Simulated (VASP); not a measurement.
# ScCu (Pm-3m) in VASP: single point with r2SCAN

Aim: the single point of ScCu with r2SCAN.

Everything below comes from runs of VASP 6.6.1. Logs are shortened: lines on timing, memory, paths and dates and some standing lists are left out, and cuts for length are marked.

## 1. The cell of the first run

The structure is cubic, space group Pm-3m (No. 221). Conventional cell: a = 3.236 Å, b = 3.236 Å, c = 3.236 Å, α = 90.00°, β = 90.00°, γ = 90.00°. Within 3.7 Å of Sc (site symmetry m-3m) lie 8 Cu at 2.80 Å and 6 Sc at 3.24 Å. Cu (site symmetry m-3m) has 8 Sc at 2.80 Å and 6 Cu at 3.24 Å within 3.7 Å.

## 2. Single point, r2SCAN

Contents of POSCAR:

```
ScCu
1.0
    3.2360339055      0.0000000000      0.0000000000
    0.0000000000      3.2360339055      0.0000000000
    0.0000000000      0.0000000000      3.2360339055
Sc Cu
1 1
Direct
    0.5000000000      0.5000000000      0.5000000000
    0.0000000000      0.0000000000      0.0000000000
```

Contents of INCAR.step1:

```
PREC     = Accurate       # precision mode
ENCUT    = 660            # plane-wave cutoff, eV
ISMEAR   = 0              # smearing method
SIGMA    = 0.1            # smearing width, eV
LREAL    = F              # projectors in reciprocal space
LASPH    = T              # aspherical terms in the spheres
NELM     = 120            # most SCF steps
NBANDS   = 18             # bands
GGA      = PE             # functional
ALGO     = Normal         # electronic algorithm
EDIFF    = 1E-5           # SCF threshold, eV
LWAVE    = T              # write WAVECAR
LCHARG   = F              # write CHGCAR
GGA_COMPAT= F
```

Contents of INCAR.step2:

```
PREC     = Accurate       # precision mode
ENCUT    = 660            # plane-wave cutoff, eV
EDIFF    = 1E-6           # SCF threshold, eV
ISMEAR   = 0              # smearing method
SIGMA    = 0.1            # smearing width, eV
LREAL    = F              # projectors in reciprocal space
LASPH    = T              # aspherical terms in the spheres
NELM     = 120            # most SCF steps
ALGO     = Normal         # electronic algorithm
ISIF     = 2              # what is computed and relaxed
LWAVE    = F              # write WAVECAR
LCHARG   = F              # write CHGCAR
METAGGA  = R2SCAN         # meta-GGA
LMIXTAU  = T            
NBANDS   = 18             # bands
ISTART   = 1            
GGA_COMPAT= F
```

Contents of KPOINTS:

```
Automatic mesh
0
Gamma
  18 18 18
```

Potentials or basis: VASP PAW PBE potentials, release 64 (Sc_sv, Cu).

Launch:

```bash
cat potpaw_PBE.64/Sc_sv/POTCAR potpaw_PBE.64/Cu/POTCAR > POTCAR
cp INCAR.step1 INCAR
mpirun -np 1 vasp_std > vasp.out
cp INCAR.step2 INCAR
mpirun -np 1 vasp_std > vasp.out
```

OUTCAR:

```text
PREC = Accurate
   ENCUT = 660
   EDIFF = 1E-6
   ISMEAR = 0
   LREAL = F
   LASPH = T
   NELM = 120
   ISIF = 2
   METAGGA = R2SCAN
   ISTART = 1

 ion  position               nearest neighbor table
   1  0.500  0.500  0.500-   2 2.80   2 2.80   2 2.80   2 2.80   2 2.80   2 2.80   2 2.80   2 2.80

   2  0.000  0.000  0.000-   1 2.80   1 2.80   1 2.80   1 2.80   1 2.80   1 2.80   1 2.80   1 2.80

  LATTYP: Found a simple cubic cell.
 ALAT       =     3.2360339055

  Lattice vectors:

 A1 = (   3.2360339055,   0.0000000000,   0.0000000000)
 A2 = (   0.0000000000,   3.2360339055,   0.0000000000)
 A3 = (   0.0000000000,   0.0000000000,   3.2360339055)

Analysis of symmetry for initial positions (statically):
=====================================================================
 Subroutine PRICEL returns:
 Original cell was already a primitive cell.

 Routine SETGRP: Setting up the symmetry group for a
 simple cubic supercell.

 Subroutine GETGRP returns: Found 48 space group operations
 (whereof 48 operations were pure point group operations)
 out of a pool of 48 trial point group operations.

The static configuration has the point symmetry O_h .

Analysis of symmetry for dynamics (positions and initial velocities):
=====================================================================
 Subroutine PRICEL returns:
 Original cell was already a primitive cell.

 Routine SETGRP: Setting up the symmetry group for a
 simple cubic supercell.

 Subroutine GETGRP returns: Found 48 space group operations
 (whereof 48 operations were pure point group operations)
 out of a pool of 48 trial point group operations.

The dynamic configuration has the point symmetry O_h .

 Subroutine INISYM returns: Found 48 space group operations
 (whereof 48 operations are pure point group operations),
 and found     1 'primitive' translations

----------------------------------------------------------------------------------------

                                     Primitive cell

  volume of cell :      33.8875

  direct lattice vectors                    reciprocal lattice vectors
     3.236033905  0.000000000  0.000000000     0.309020248  0.000000000  0.000000000
     0.000000000  3.236033905  0.000000000     0.000000000  0.309020248  0.000000000
     0.000000000  0.000000000  3.236033905     0.000000000  0.000000000  0.309020248

  length of vectors
     3.236033905  3.236033905  3.236033905     0.309020248  0.309020248  0.309020248

  position of ions in fractional coordinates (direct lattice)
     0.500000000  0.500000000  0.500000000
     0.000000000  0.000000000  0.000000000

  ion indices of the primitive-cell ions
   primitive index   ion index
                 1           1
                 2           2

----------------------------------------------------------------------------------------

 KPOINTS: Automatic mesh

Automatic generation of k-mesh.
 Grid dimensions read from file:
 generate k-points for:   18   18   18

 Generating k-lattice:

  Cartesian coordinates                     Fractional coordinates (reciprocal lattice)
     0.017167792  0.000000000  0.000000000     0.055555556  0.000000000  0.000000000
     0.000000000  0.017167792  0.000000000     0.000000000  0.055555556  0.000000000
     0.000000000  0.000000000  0.017167792     0.000000000  0.000000000  0.055555556

  Length of vectors
     0.017167792  0.017167792  0.017167792

  Shift w.r.t. Gamma in fractional coordinates (k-lattice)
     0.000000000  0.000000000  0.000000000

 Subroutine IBZKPT returns following result:
 ===========================================

 Found    220 irreducible k-points:

 Following reciprocal coordinates:
            Coordinates               Weight
  0.000000  0.000000  0.000000      1.000000
  0.055556  0.000000  0.000000      6.000000
  0.111111  0.000000  0.000000      6.000000
  0.166667  0.000000  0.000000      6.000000
  0.222222  0.000000  0.000000      6.000000
  0.277778  0.000000  0.000000      6.000000
[... 16 lines left out ...]
  0.277778  0.111111  0.000000     24.000000
  0.333333  0.111111  0.000000     24.000000
 [... further k-points ...]
   k-points           NKPTS =    220   k-points in BZ     NKDIM =    220   number of bands    NBANDS=     18
   number of dos      NEDOS =    301   number of ions     NIONS =      2
   total plane-waves  NPLWV =  21952
   dimension x,y,z NGX =    28 NGY =   28 NGZ =   28
   dimension x,y,z NGXF=    56 NGYF=   56 NGZF=   56
   ions per type =               1   1
   NGX,Y,Z   is equivalent  to a cutoff of  14.38, 14.38, 14.38 a.u.
   NGXF,Y,Z  is equivalent  to a cutoff of  28.77, 28.77, 28.77 a.u.
 SYSTEM =  unknown system
   PREC   = accura    normal or accurate (medium, high low for compatibility)
   ISTART =      1    job   : 0-new  1-cont  2-samecut
   ICHARG =      0    charge: 1-file 2-atom 10-const
   ISPIN  =      1    spin polarized calculation?
   LNONCOLLINEAR =      F non collinear calculations
   LSORBIT =      F    spin-orbit coupling
   LASPH  =      T    aspherical Exc in radial PAW
   ENCUT  =  660.0 eV  48.51 Ry    6.96 a.u.   6.78  6.78  6.78*2*pi/ulx,y,z
   NELM   =    120;   NELMIN=  2; NELMDL=  0     # of ELM steps
   EDIFF  = 0.1E-05   stopping-criterion for ELM
   LREAL  =      F    real-space projection
[... 7 lines left out ...]
   TEBEG  =    0.0;   TEEND  =   0.0 temperature during run
   PSTRESS=    0.0 pullay stress
   NELECT =      22.0000    total number of electrons
   NUPDOWN=      -1.0000    fix difference up-down
   EMIN   =  10.00;   EMAX   =-10.00  energy-range for DOS
   EFERMI =   0.00;   METHOD = LEGACY
   ISMEAR =     0;   SIGMA  =   0.10  broadening in eV -4-tet -1-fermi 0-gaus
   EFERMI_NEDOS =   21; number of points for ismear=-14 and -15
   IALGO  =     38    algorithm
   IMIX   =      4    mixing-type and parameters
     AMIX     =   0.40;   BMIX     =  1.00
     AMIX_MAG =   1.60;   BMIX_MAG =  1.00
  volume/ion in A,a.u.               =      16.94       114.34
  Fermi-wavevector in a.u.,A,eV,Ry     =   1.417542  2.678766 27.339899  2.009426
  Thomas-Fermi vector in A             =   2.538761
   LORBIT       =      0    0 simple, 1 ext, 2 COOP (PROOUT), +10 PAW based schemes
   METAGGA = R2SCAN    functional components
   LHFCALC =     F    Hartree Fock is set to
   AEXX    =    0.0000 exact exchange contribution
   IVDW    =     0    specifies the selected vdW correction
   LEPSILON=     F    determine dielectric tensor
   LRPA    =     F    only Hartree local field effects (RPA)
 non-spin polarized calculation
 Gauss-broadening in eV      SIGMA  =   0.10
  energy-cutoff  :      660.00
  volume of cell :       33.89
 maximum number of plane-waves:      1334
 NGX is ok and might be reduce to    28
   NGX = 13   NGY = 13   NGZ = 13

 number of electron      22.0000014 magnetization

 Free energy of the ion-electron system (eV)
  ---------------------------------------------------
  ext. energy  EPLUGINS =         0.00000000
  ---------------------------------------------------
  free energy    TOTEN  =       -22.74682397 eV

  energy without entropy =      -22.74098975  energy(sigma->0) =      -22.74390686

 E-fermi :   5.6304     XC(G=0): -12.0814

 val. band max:        5.6206749443   @ k =   0.3889   0.2778   0.2778
 cond. band min:       5.6330919317   @ k =   0.3889   0.3889   0.1111
 fundamental gap:      0.0124169874
 Fermi energy:         5.6304477429

 k-point     1 :       0.0000    0.0000    0.0000
  band No.  band energies     occupation
      1     -46.1583      2.00000
      2     -23.7005      2.00000
      3     -23.7005      2.00000
      4     -23.7005      2.00000
      5      -1.9269      2.00000
      6       1.5685      2.00000
[... 10 lines left out ...]
     17      12.8281      0.00000
     18      12.8281      0.00000

 k-point     2 :       0.0556    0.0000    0.0000
  band No.  band energies     occupation
      1     -46.1576      2.00000
      2     -23.7082      2.00000
      3     -23.6998      2.00000
      4     -23.6998      2.00000
      5      -1.8733      2.00000
      6       1.5802      2.00000
[... 10 lines left out ...]
     17      12.9749      0.00000
     18      12.9749      0.00000

 k-point     3 :       0.1111    0.0000    0.0000
  band No.  band energies     occupation
      1     -46.1556      2.00000
      2     -23.7305      2.00000
      3     -23.6980      2.00000
      4     -23.6980      2.00000
      5      -1.7137      2.00000
      6       1.6144      2.00000
[... 10 lines left out ...]
     17      13.3749      0.00000
     18      13.3749      0.00000

 k-point     4 :       0.1667    0.0000    0.0000
  band No.  band energies     occupation
      1     -46.1524      2.00000
      2     -23.7645      2.00000
      3     -23.6951      2.00000
      4     -23.6951      2.00000
      5      -1.4525      2.00000
      6       1.6677      2.00000
[... 10 lines left out ...]
     17      13.9520      0.00000
     18      13.9520      0.00000

 k-point     5 :       0.2222    0.0000    0.0000
  band No.  band energies     occupation
      1     -46.1486      2.00000
      2     -23.8060      2.00000
      3     -23.6916      2.00000
      4     -23.6916      2.00000
      5      -1.0974      2.00000
      6       1.7348      2.00000
[... 10 lines left out ...]
     17      14.6474      0.00000
     18      14.6474      0.00000

 k-point     6 :       0.2778    0.0000    0.0000
  band No.  band energies     occupation
      1     -46.1444      2.00000
      2     -23.8497      2.00000
      3     -23.6878      2.00000
      4     -23.6878      2.00000
      5      -0.6602      2.00000
      6       1.8083      2.00000
[... 10 lines left out ...]
     17      15.4255      0.00000
     18      15.4255      0.00000

 k-point     7 :       0.3333    0.0000    0.0000
  band No.  band energies     occupation
      1     -46.1406      2.00000
      2     -23.8906      2.00000
      3     -23.6843      2.00000
      4     -23.6843      2.00000
      5      -0.1611      2.00000
      6       1.8795      2.00000
[... 10 lines left out ...]
     17      16.2651      0.00000
     18      16.2651      0.00000

 k-point     8 :       0.3889    0.0000    0.0000
  band No.  band energies     occupation
      1     -46.1374      2.00000
      2     -23.9237      2.00000
      3     -23.6815      2.00000
      4     -23.6815      2.00000
      5       0.3601      2.00000
      6       1.9394      2.00000
[... 10 lines left out ...]
     17      17.1483      0.00000
     18      17.1483      0.00000
[... 229 lines left out ...]
     17      16.8807      0.00000
     18      18.4859      0.00000

 k-point    20 :       0.1111    0.1111    0.0000
  band No.  band energies     occupation
      1     -46.1528      2.00000
      2     -23.7299      2.00000
      3     -23.7256      2.00000
      4     -23.6954      2.00000
      5      -1.5055      2.00000
      6       1.6582      2.00000
[... 10 lines left out ...]
     17      12.6505      0.00000
     18      13.8376      0.00000

 k-point    21 :       0.1667    0.1111    0.0000
  band No.  band energies     occupation
      1     -46.1497      2.00000
      2     -23.7617      2.00000
      3     -23.7244      2.00000
      4     -23.6925      2.00000
      5      -1.2510      2.00000
      6       1.7051      2.00000
[... 10 lines left out ...]
     17      13.0163      0.00000
     18      14.3468      0.00000

 k-point    22 :       0.2222    0.1111    0.0000
  band No.  band energies     occupation
      1     -46.1458      2.00000
      2     -23.8027      2.00000
      3     -23.7206      2.00000
      4     -23.6890      2.00000
      5      -0.9059      2.00000
      6       1.7630      2.00000
[... 10 lines left out ...]
     17      13.5858      0.00000
     18      14.9769      0.00000

 k-point    23 :       0.2778    0.1111    0.0000
  band No.  band energies     occupation
      1     -46.1418      2.00000
      2     -23.8460      2.00000
      3     -23.7165      2.00000
      4     -23.6852      2.00000
      5      -0.4830      2.00000
      6       1.8256      2.00000
[... 10 lines left out ...]
     17      14.2022      0.00000
     18      15.6941      0.00000

 k-point    24 :       0.3333    0.1111    0.0000
  band No.  band energies     occupation
      1     -46.1379      2.00000
      2     -23.8865      2.00000
      3     -23.7126      2.00000
      4     -23.6817      2.00000
      5      -0.0044      2.00000
      6       1.8853      2.00000
[... 10 lines left out ...]
     17      14.8258      0.00000
     18      16.4744      0.00000

 [... further k-points ...]
[... 5 lines left out ...]
  --------------------------------------------------------------------------------------
  -------------------------------------------------------------------------------------
  Total        0.1231371      0.1231371      0.1231371     -0.0000000     -0.0000000     -0.0000000
  in kB        5.8218405      5.8218405      5.8218405     -0.0000000     -0.0000000     -0.0000000
  external PRESSURE =       5.8218405 kB  Pullay stress =       0.0000000 kB

 VOLUME and BASIS-vectors are now :
 -----------------------------------------------------------------------------
  energy-cutoff  :      660.00
  volume of cell :       33.89
      direct lattice vectors                 reciprocal lattice vectors
     3.236033905  0.000000000  0.000000000     0.309020248  0.000000000  0.000000000
     0.000000000  3.236033905  0.000000000     0.000000000  0.309020248  0.000000000
     0.000000000  0.000000000  3.236033905     0.000000000  0.000000000  0.309020248

 POSITION                                       TOTAL-FORCE (eV/Angst)
 -----------------------------------------------------------------------------------
      1.61802      1.61802      1.61802         0.000000      0.000000      0.000000
      0.00000      0.00000      0.00000         0.000000      0.000000      0.000000
 -----------------------------------------------------------------------------------
    total drift:                               -0.000000      0.000000      0.000000

  FREE ENERGIE OF THE ION-ELECTRON SYSTEM (eV)
  ---------------------------------------------------
  free  energy   TOTEN  =       -22.7468239729 eV

  energy  without entropy=      -22.7409897543  energy(sigma->0) =      -22.74390686
```

It took 15 min on 1 thread of Intel Xeon 8259CL, shared host; peak memory 0.33 GiB.

Results:

```yaml
Free_energy: -22.7468 eV
Pressure: 0.6 GPa
Band_gap_on_the_k_mesh: zero (bands 11 and 12 overlap by 2.28 eV)
```

Levels at points of the mesh, in eV from the Fermi level:
```csv
k point,band 8,band 9,band 10,band 11,band 12,band 13,band 14,band 15
"(0.00, 0.00, 0.00)",-3.15,-3.15,-3.15,0.71,0.71,3.47,3.47,3.47
"(0.50, 0.00, 0.00)",-3.27,-3.27,-3.05,-2.21,0.51,1.58,1.58,3.38
"(0.50, 0.50, 0.00)",-3.49,-2.80,-1.87,0.04,0.04,1.11,2.76,2.76
"(0.50, 0.50, 0.50)",-2.78,-2.78,-1.57,-1.57,-1.57,3.48,4.28,4.28
```

Caveat: the PAW data sets were made with another functional, which shifts forces and pressure a little.
